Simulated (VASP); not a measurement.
# A VASP study of ZnCu3H6Cl2O6 (Herbertsmithite) (r2SCAN): structure first, properties next, part 6 of 7

Aim: relax ZnCu3H6Cl2O6 (Herbertsmithite) with r2SCAN, compute its properties on that cell and hold them against experiment. The start is a cell from a database of measured crystal structures.

VASP 6.6.1; r2SCAN, no spin polarisation; plane waves and PAW (Zn, Cu, H, Cl, O).

Still holding for the runs below: This run has no spin polarisation, although Cu can carry a moment. Its electron count is odd, so without a moment it is a metal by construction. Oxides and halides of Cu are often magnetic insulators, and a metal at this level, without U or exact exchange, may be an artefact.

So far. Step 4 (Bands along the symmetry lines (r2SCAN)): Of the bands kept, 1 crosses the Fermi level on this path. Step 5 (Total and projected DOS (r2SCAN)): The finer mesh and the other smearing move the Fermi level by +0.00 eV from the 5×5×5 run, a small shift, which tests the Fermi level alone. Of the states within 0.3 eV of the Fermi level, the largest shares in the PAW spheres are Cu d 64 % and O p 22 %. The rest lies in smaller channels or between the spheres.

### Step 6. Field gradients at the nuclei (r2SCAN) (continued)

Electric field gradients, by row:

| atom | Vxx (V/Å²) | Vyy (V/Å²) | Vzz (V/Å²) | asymmetry |
| --- | --- | --- | --- | --- |
| Zn1 | 16.05 | 16.05 | -32.1 | 0 |
| Cu2 | 56.57 | 50.8 | -107.4 | 0.054 |
| Cu3 | 56.57 | 50.8 | -107.4 | 0.054 |
| Cu4 | 56.57 | 50.8 | -107.4 | 0.054 |
| H5 | -17.93 | -16.12 | 34.06 | 0.053 |
| H6 | -17.93 | -16.12 | 34.06 | 0.053 |
| H7 | -17.93 | -16.12 | 34.06 | 0.053 |
| H8 | -17.93 | -16.12 | 34.06 | 0.053 |
| H9 | -17.93 | -16.12 | 34.06 | 0.053 |
| H10 | -17.93 | -16.12 | 34.06 | 0.053 |
| Cl11 | -6.047 | -6.047 | 12.09 | 0 |
| Cl12 | -6.047 | -6.047 | 12.09 | 0 |
| O13 | 57.13 | 27.36 | -84.48 | 0.352 |
| O14 | 57.13 | 27.36 | -84.48 | 0.352 |
| O15 | 57.13 | 27.36 | -84.48 | 0.352 |
| O16 | 57.13 | 27.36 | -84.48 | 0.352 |
| O17 | 57.13 | 27.36 | -84.48 | 0.352 |
| O18 | 57.13 | 27.36 | -84.48 | 0.352 |

The largest gradient, -107.37 V/Å², sits on Cu2 and like sites; times the quadrupole moment of a nucleus that has one, it gives the coupling that NMR and NQR see.

### Step 7. Volume scan with r2SCAN

An equation of state needs energies on both sides of the minimum, all on one mesh and cutoff.

INCAR reads:

```
SYSTEM = ZnCu3H6Cl2O6
PREC = Accurate
ENCUT = 520
EDIFF = 1E-06
NELM = 100
ISMEAR = 0
SIGMA = 0.05
LREAL = .FALSE.
ALGO = Normal
METAGGA = R2SCAN
LASPH = .TRUE.
NBANDS = 68
LORBIT = 11
LWAVE = .FALSE.
LCHARG = .FALSE.
KPAR = 8
ISIF = 2
```

POSCAR reads:

```
ZnCu3H6Cl2O6
1.0
    3.4089056465      1.9681325926      4.4182663402
   -3.4089056465      1.9681325926      4.4182663402
    0.0000000000     -3.9362651852      4.4182663402
Zn Cu H Cl O
1 3 6 2 6
Direct
    0.5000000000      0.5000000000      0.5000000000
    0.5000000000      0.5000000000      0.0000000000
    0.0000000000      0.5000000000      0.5000000000
    0.5000000000      0.0000000000      0.5000000000
    0.2207400231      0.8188594104      0.2207400231
    0.2207400231      0.2207400231      0.8188594104
    0.8188594104      0.2207400231      0.2207400231
    0.7792599769      0.1811405896      0.7792599769
    0.1811405896      0.7792599769      0.7792599769
    0.7792599769      0.7792599769      0.1811405896
    0.1791796702      0.1791796702      0.1791796702
    0.8208203298      0.8208203298      0.8208203298
    0.2654830559      0.6397545405      0.2654830559
    0.2654830559      0.2654830559      0.6397545405
    0.6397545405      0.2654830559      0.2654830559
    0.7345169441      0.3602454595      0.7345169441
    0.3602454595      0.7345169441      0.7345169441
    0.7345169441      0.7345169441      0.3602454595
```

KPOINTS reads:

```
Automatic mesh
0
Gamma
5 5 5
0 0 0
```

PAW data sets: Zn, Cu, H, Cl and O (PBE family, release 64).

Launch:

```
$ mpirun -np 8 vasp_std
```

Log:

```text
[... set-up lines as in an earlier step ...]
 entering main loop
       N       E                     dE             d eps       ncg     rms          rms(c)
DAV:   1     0.124896459467E+04    0.12490E+04   -0.44945E+04  2600   0.191E+03
DAV:   2     0.107080725612E+03   -0.11419E+04   -0.10411E+04  2736   0.512E+02
DAV:   3    -0.142157774632E+03   -0.24924E+03   -0.23816E+03  2852   0.243E+02
DAV:   4    -0.164854372702E+03   -0.22697E+02   -0.22323E+02  3800   0.766E+01
DAV:   5    -0.165529492943E+03   -0.67512E+00   -0.67262E+00  3992   0.140E+01    0.258E+01
DAV:   6    -0.130386483658E+03    0.35143E+02   -0.89179E+01  3928   0.119E+02    0.158E+01
DAV:   7    -0.126967688750E+03    0.34188E+01   -0.21196E+01  3536   0.127E+02    0.892E+00
DAV:   8    -0.127415184264E+03   -0.44750E+00   -0.46398E+00  3192   0.187E+01    0.361E+00
DAV:   9    -0.127427133922E+03   -0.11950E-01   -0.42823E-01  3768   0.102E+01    0.192E+00
DAV:  10    -0.127450988000E+03   -0.23854E-01   -0.16497E-01  3928   0.361E+00    0.504E-01
DAV:  11    -0.127450610443E+03    0.37756E-03   -0.17974E-02  4136   0.185E+00    0.232E-01
DAV:  12    -0.127450781963E+03   -0.17152E-03   -0.33142E-03  4384   0.869E-01    0.470E-02
DAV:  13    -0.127450995394E+03   -0.21343E-03   -0.14059E-03  3704   0.240E-01    0.580E-02
DAV:  14    -0.127451036109E+03   -0.40715E-04   -0.11546E-04  3944   0.145E-01    0.417E-02
DAV:  15    -0.127450993882E+03    0.42227E-04   -0.73273E-05  4288   0.157E-01    0.700E-03
DAV:  16    -0.127450989407E+03    0.44746E-05   -0.20051E-05  3872   0.333E-02    0.489E-03
DAV:  17    -0.127450988506E+03    0.90139E-06   -0.11984E-06  1904   0.116E-02
   1 F= -.12745099E+03 E0= -.12744621E+03  d E =-.956561E-02
```

Elapsed: 2.2 min, on 8 MPI ranks of AMD EPYC 9R45, shared host; peak memory 3.9 GiB.

From OUTCAR (step 7):

```text
   ENCUT  =  520.0 eV  38.22 Ry    6.18 a.u.  11.00 11.00 11.00*2*pi/ulx,y,z

   NELECT =     101.0000    total number of electrons

 E-fermi :   2.6556

 k-point     1 :       0.0000    0.0000    0.0000
  band No.  band energies     occupation
    ...
     47       1.4708      2.00000
     48       1.4708      2.00000
     49       1.5312      2.00000
     50       2.5398      1.99894
     51       2.5398      1.99894
     52       3.6988      0.00000
     53       5.9592      0.00000
     54       9.3507      0.00000
     55       9.3507      0.00000
     56       9.9956      0.00000
    ...

  Total       10.0689568     10.0689568      7.0271853      0.0000000      0.0000000      0.0000000
  in kB       90.7031942     90.7031942     63.3023032      0.0000000      0.0000000      0.0000000
  external PRESSURE =      81.5695639 kB  Pullay stress =       0.0000000 kB

 POSITION                                       TOTAL-FORCE (eV/Angst)
 -----------------------------------------------------------------------------------
      0.00000      0.00000      6.62740        -0.000000     -0.000000     -0.000000
      0.00000      1.96813      4.41827        -0.000000     -0.000000     -0.000000
     -1.70445     -0.98407      4.41827        -0.000000     -0.000000     -0.000000
      1.70445     -0.98407      4.41827        -0.000000     -0.000000     -0.000000
     -2.03893      1.17718      5.56852        -0.712178      0.411176      0.334761
      0.00000     -2.35436      5.56852        -0.000000     -0.822352      0.334761
      2.03893      1.17718      5.56852         0.712178      0.411176      0.334761
      2.03893     -1.17718      7.68628         0.712178     -0.411176     -0.334761
     -2.03893     -1.17718      7.68628        -0.712178     -0.411176     -0.334761
      0.00000      2.35436      7.68628        -0.000000      0.822352     -0.334761
      0.00000      0.00000      2.37499        -0.000000     -0.000000      0.037271
      0.00000      0.00000     10.87981        -0.000000     -0.000000     -0.037271
     -1.27586      0.73662      5.17256         0.306971     -0.177230     -0.284779
      0.00000     -1.47323      5.17256        -0.000000      0.354460     -0.284779
      1.27586      0.73662      5.17256        -0.306971     -0.177230     -0.284779
      1.27586     -0.73662      8.08224        -0.306971      0.177230      0.284779
     -1.27586     -0.73662      8.08224         0.306971      0.177230      0.284779
      0.00000      1.47323      8.08224        -0.000000     -0.354460      0.284779
 -----------------------------------------------------------------------------------
    total drift:                                0.000000     -0.000000      0.000000

  FREE ENERGIE OF THE ION-ELECTRON SYSTEM (eV)
  ---------------------------------------------------
  free  energy   TOTEN  =      -127.4509885061 eV

  energy  without entropy=     -127.4414228992  energy(sigma->0) =     -127.44620570

[... 3 parts as in an earlier step ...]

[... 13 further parts left out ...]
```

The scan keeps the cell's shape and the fractional positions fixed.

Numbers from this step:

- SCF cycles: 17
- free energy (TOTEN): -127.4510 eV
- energy at zero smearing: -127.4462 eV
- Fermi energy: 2.656 eV
- pressure: 8.157 GPa

Force by atom:

| atom | x (eV/Å) | y (eV/Å) | z (eV/Å) | size |
| --- | --- | --- | --- | --- |
| Zn1 | 0.000 | 0.000 | 0.000 | 0.000 |
| Cu2 | 0.000 | 0.000 | 0.000 | 0.000 |
| Cu3 | 0.000 | 0.000 | 0.000 | 0.000 |
| Cu4 | 0.000 | 0.000 | 0.000 | 0.000 |
| H5 | -0.712 | 0.411 | 0.335 | 0.888 |
| H6 | 0.000 | -0.822 | 0.335 | 0.888 |
| H7 | 0.712 | 0.411 | 0.335 | 0.888 |
| H8 | 0.712 | -0.411 | -0.335 | 0.888 |
| H9 | -0.712 | -0.411 | -0.335 | 0.888 |
| H10 | 0.000 | 0.822 | -0.335 | 0.888 |
| Cl11 | 0.000 | 0.000 | 0.037 | 0.037 |
| Cl12 | 0.000 | 0.000 | -0.037 | 0.037 |
| O13 | 0.307 | -0.177 | -0.285 | 0.455 |
| O14 | 0.000 | 0.354 | -0.285 | 0.455 |
| O15 | -0.307 | -0.177 | -0.285 | 0.455 |
| O16 | -0.307 | 0.177 | 0.285 | 0.455 |
| O17 | 0.307 | 0.177 | 0.285 | 0.455 |
| O18 | 0.000 | -0.354 | 0.285 | 0.455 |

The pressure here is 8.16 GPa.

### Step 8. Volume scan with r2SCAN (run 2)

INCAR is that of step 7.

Edit POSCAR of step 7 so:

```diff
@@ -2,5 +2,5 @@
 1.0
-    3.4089056465      1.9681325926      4.4182663402
-   -3.4089056465      1.9681325926      4.4182663402
-    0.0000000000     -3.9362651852      4.4182663402
+    3.4329128153      1.9819931379      4.4493819171
+   -3.4329128153      1.9819931379      4.4493819171
+    0.0000000000     -3.9639862759      4.4493819171
 Zn Cu H Cl O
```

KPOINTS is that of step 7.

Launch:

```
$ mpirun -np 8 vasp_std
```

Log:

```text
[... set-up lines as in an earlier step ...]
 entering main loop
       N       E                     dE             d eps       ncg     rms          rms(c)
DAV:   1     0.123882123519E+04    0.12388E+04   -0.45214E+04  2596   0.189E+03
DAV:   2     0.103489520311E+03   -0.11353E+04   -0.10369E+04  2736   0.510E+02
DAV:   3    -0.143020530164E+03   -0.24651E+03   -0.23548E+03  2976   0.240E+02
DAV:   4    -0.165149379821E+03   -0.22129E+02   -0.21828E+02  3840   0.758E+01
DAV:   5    -0.165711540523E+03   -0.56216E+00   -0.56051E+00  3992   0.132E+01    0.255E+01
DAV:   6    -0.130678924723E+03    0.35033E+02   -0.90437E+01  3904   0.118E+02    0.159E+01
DAV:   7    -0.127110776991E+03    0.35681E+01   -0.21272E+01  3464   0.128E+02    0.873E+00
DAV:   8    -0.127576635335E+03   -0.46586E+00   -0.47791E+00  3192   0.186E+01    0.358E+00
DAV:   9    -0.127589174084E+03   -0.12539E-01   -0.43149E-01  3808   0.102E+01    0.186E+00
DAV:  10    -0.127613479589E+03   -0.24306E-01   -0.16374E-01  3928   0.354E+00    0.517E-01
DAV:  11    -0.127613011726E+03    0.46786E-03   -0.18468E-02  4168   0.192E+00    0.224E-01
DAV:  12    -0.127613261807E+03   -0.25008E-03   -0.34790E-03  4408   0.847E-01    0.458E-02
DAV:  13    -0.127613466035E+03   -0.20423E-03   -0.13339E-03  3576   0.213E-01    0.551E-02
DAV:  14    -0.127613512762E+03   -0.46728E-04   -0.10631E-04  4024   0.135E-01    0.424E-02
DAV:  15    -0.127613466591E+03    0.46171E-04   -0.76223E-05  4328   0.157E-01    0.685E-03
DAV:  16    -0.127613462230E+03    0.43608E-05   -0.20316E-05  3824   0.299E-02    0.472E-03
DAV:  17    -0.127613461813E+03    0.41725E-06   -0.11744E-06  1888   0.108E-02
   1 F= -.12761346E+03 E0= -.12760864E+03  d E =-.965261E-02
```

The job ended after 2.2 min (8 MPI ranks; peak memory 3.9 GiB; 18 min of CPU time).

OUTCAR, selected parts (step 8):

```text
   ENCUT  =  520.0 eV  38.22 Ry    6.18 a.u.  11.08 11.08 11.08*2*pi/ulx,y,z

   NELECT =     101.0000    total number of electrons

 E-fermi :   2.4032

 k-point     1 :       0.0000    0.0000    0.0000
  band No.  band energies     occupation
    ...
     47       1.2681      2.00000
     48       1.2681      2.00000
     49       1.3237      2.00000
     50       2.2871      1.99897
     51       2.2871      1.99897
     52       3.4272      0.00000
     53       5.6532      0.00000
     54       9.1008      0.00000
     55       9.1008      0.00000
     56       9.7785      0.00000
    ...

  Total        6.4934895      6.4934895      4.5340975     -0.0000000     -0.0000000      0.0000000
  in kB       57.2760253     57.2760253     39.9931476     -0.0000000     -0.0000000      0.0000000
  external PRESSURE =      51.5150660 kB  Pullay stress =       0.0000000 kB

 POSITION                                       TOTAL-FORCE (eV/Angst)
 -----------------------------------------------------------------------------------
      0.00000     -0.00000      6.67407         0.000000     -0.000000     -0.000000
      0.00000      1.98199      4.44938         0.000000     -0.000000     -0.000000
     -1.71646     -0.99100      4.44938         0.000000     -0.000000     -0.000000
      1.71646     -0.99100      4.44938         0.000000     -0.000000     -0.000000
     -2.05329      1.18547      5.60773        -0.461001      0.266159      0.216043
      0.00000     -2.37094      5.60773         0.000000     -0.532318      0.216043
      2.05329      1.18547      5.60773         0.461001      0.266159      0.216043
      2.05329     -1.18547      7.74041         0.461001     -0.266159     -0.216043
     -2.05329     -1.18547      7.74041        -0.461001     -0.266159     -0.216043
      0.00000      2.37094      7.74041         0.000000      0.532318     -0.216043
      0.00000     -0.00000      2.39172         0.000000     -0.000000      0.025366
      0.00000     -0.00000     10.95643         0.000000      0.000000     -0.025366
     -1.28484      0.74180      5.20898         0.200660     -0.115851     -0.187878
      0.00000     -1.48361      5.20898         0.000000      0.231702     -0.187878
      1.28484      0.74180      5.20898        -0.200660     -0.115851     -0.187878
      1.28484     -0.74180      8.13916        -0.200660      0.115851      0.187878
     -1.28484     -0.74180      8.13916         0.200660      0.115851      0.187878
      0.00000      1.48361      8.13916         0.000000     -0.231702      0.187878
 -----------------------------------------------------------------------------------
    total drift:                                0.000000     -0.000000      0.000000

  FREE ENERGIE OF THE ION-ELECTRON SYSTEM (eV)
  ---------------------------------------------------
  free  energy   TOTEN  =      -127.6134618128 eV

  energy  without entropy=     -127.6038092009  energy(sigma->0) =     -127.60863551

[... 3 parts as in an earlier step ...]

[... 13 further parts left out ...]
```

This step gave:

* free energy (TOTEN): -127.6135 eV
* energy at zero smearing: -127.6086 eV
* Fermi energy: 2.403 eV
* pressure: 5.152 GPa

Force by atom:

| atom | x (eV/Å) | y (eV/Å) | z (eV/Å) | size |
| --- | --- | --- | --- | --- |
| Zn1 | 0.000 | 0.000 | 0.000 | 0.000 |
| Cu2 | 0.000 | 0.000 | 0.000 | 0.000 |
| Cu3 | 0.000 | 0.000 | 0.000 | 0.000 |
| Cu4 | 0.000 | 0.000 | 0.000 | 0.000 |
| H5 | -0.461 | 0.266 | 0.216 | 0.574 |
| H6 | 0.000 | -0.532 | 0.216 | 0.574 |
| H7 | 0.461 | 0.266 | 0.216 | 0.574 |
| H8 | 0.461 | -0.266 | -0.216 | 0.574 |
| H9 | -0.461 | -0.266 | -0.216 | 0.574 |
| H10 | 0.000 | 0.532 | -0.216 | 0.574 |
| Cl11 | 0.000 | 0.000 | 0.025 | 0.025 |
| Cl12 | 0.000 | 0.000 | -0.025 | 0.025 |
| O13 | 0.201 | -0.116 | -0.188 | 0.298 |
| O14 | 0.000 | 0.232 | -0.188 | 0.298 |
| O15 | -0.201 | -0.116 | -0.188 | 0.298 |
| O16 | -0.201 | 0.116 | 0.188 | 0.298 |
| O17 | 0.201 | 0.116 | 0.188 | 0.298 |
| O18 | 0.000 | -0.232 | 0.188 | 0.298 |

The pressure falls from 8.16 to 5.15 GPa.

The run ends at a pressure of 5.15 GPa, with forces up to 0.57 eV/Å.

### Step 9. Volume scan with r2SCAN (run 3)

INCAR is that of step 8.

Edit POSCAR of step 8 so:

```diff
@@ -2,5 +2,5 @@
 1.0
-    3.4329128153      1.9819931379      4.4493819171
-   -3.4329128153      1.9819931379      4.4493819171
-    0.0000000000     -3.9639862759      4.4493819171
+    3.4565888242      1.9956624881      4.4800682793
+   -3.4565888242      1.9956624881      4.4800682793
+    0.0000000000     -3.9913249762      4.4800682793
 Zn Cu H Cl O
```

KPOINTS is that of step 8.

Launch:

```
$ mpirun -np 8 vasp_std
```

Log:

```text
[... set-up lines as in an earlier step ...]
 entering main loop
       N       E                     dE             d eps       ncg     rms          rms(c)
DAV:   1     0.124477199944E+04    0.12448E+04   -0.45101E+04  2588   0.187E+03
DAV:   2     0.106519217058E+03   -0.11383E+04   -0.10354E+04  2744   0.508E+02
DAV:   3    -0.142365102611E+03   -0.24888E+03   -0.23791E+03  2980   0.241E+02
DAV:   4    -0.165215952961E+03   -0.22851E+02   -0.22513E+02  3824   0.768E+01
[...]
DAV:  15    -0.127708177223E+03    0.44383E-04   -0.71267E-05  4344   0.143E-01    0.639E-03
DAV:  16    -0.127708174159E+03    0.30640E-05   -0.16931E-05  3808   0.258E-02    0.398E-03
DAV:  17    -0.127708173340E+03    0.81954E-06   -0.73010E-07  1864   0.954E-03
   1 F= -.12770817E+03 E0= -.12770330E+03  d E =-.974042E-02
```

Wall time 2.2 min (8 MPI ranks); peak memory 3.9 GiB.

From OUTCAR (step 9):

```text
  Total        3.1544281      3.1544281      2.2082521      0.0000000      0.0000000      0.0000000
  in kB       27.2558992     27.2558992     19.0804464      0.0000000      0.0000000      0.0000000
  external PRESSURE =      24.5307483 kB  Pullay stress =       0.0000000 kB

 POSITION                                       TOTAL-FORCE (eV/Angst)
 -----------------------------------------------------------------------------------
      0.00000      0.00000      6.72010         0.000000     -0.000000     -0.000000
      0.00000      1.99566      4.48007         0.000000     -0.000000     -0.000000
     -1.72829     -0.99783      4.48007         0.000000     -0.000000     -0.000000
      1.72829     -0.99783      4.48007         0.000000     -0.000000     -0.000000
     -2.06745      1.19364      5.64641        -0.224568      0.129655      0.104247
      0.00000     -2.38729      5.64641         0.000000     -0.259309      0.104247
      2.06745      1.19364      5.64641         0.224568      0.129655      0.104247
      2.06745     -1.19364      7.79380         0.224568     -0.129655     -0.104247
     -2.06745     -1.19364      7.79380        -0.224568     -0.129655     -0.104247
      0.00000      2.38729      7.79380         0.000000      0.259309     -0.104247
      0.00000      0.00000      2.40821         0.000000     -0.000000      0.013556
      0.00000      0.00000     11.03199         0.000000     -0.000000     -0.013556
     -1.29370      0.74692      5.24491         0.097444     -0.056259     -0.095183
      0.00000     -1.49384      5.24491         0.000000      0.112518     -0.095183
[...]
-----------------------------------------------------------------------------------
    total drift:                                0.000000     -0.000000      0.000000

  FREE ENERGIE OF THE ION-ELECTRON SYSTEM (eV)
  ---------------------------------------------------
  free  energy   TOTEN  =      -127.7081733396 eV

  energy  without entropy=     -127.6984329161  energy(sigma->0) =     -127.70330313

[... 1 part as in an earlier step ...]

[... 2 further parts left out ...]
[key lines of the parts left out:]
E-fermi :   2.1614
```

The pressure falls from 5.15 to 2.45 GPa.

The run ends at a pressure of 2.45 GPa, with forces up to 0.28 eV/Å.

(Continued in part 7 of 7.)

[Lines on the potential files, build, host, timing and source positions are cut from VASP's logs without a mark.]

[Logs are printed without paths, hosts, clocks, repeated set-up lines and the standing remarks that a program may print on its own settings, such as how far it seeks lower states.]

[Hosts, paths, dates, database ids (printed as entryN), source tags and the programs' standing remarks are cut or masked in the printed files.]

[A measured line is paired with the nearest computed mode of its activity, which favours agreement.]

[In band tables of VASP the shares of atoms and orbitals are scaled to a sum of 1 inside the atoms' spheres.]
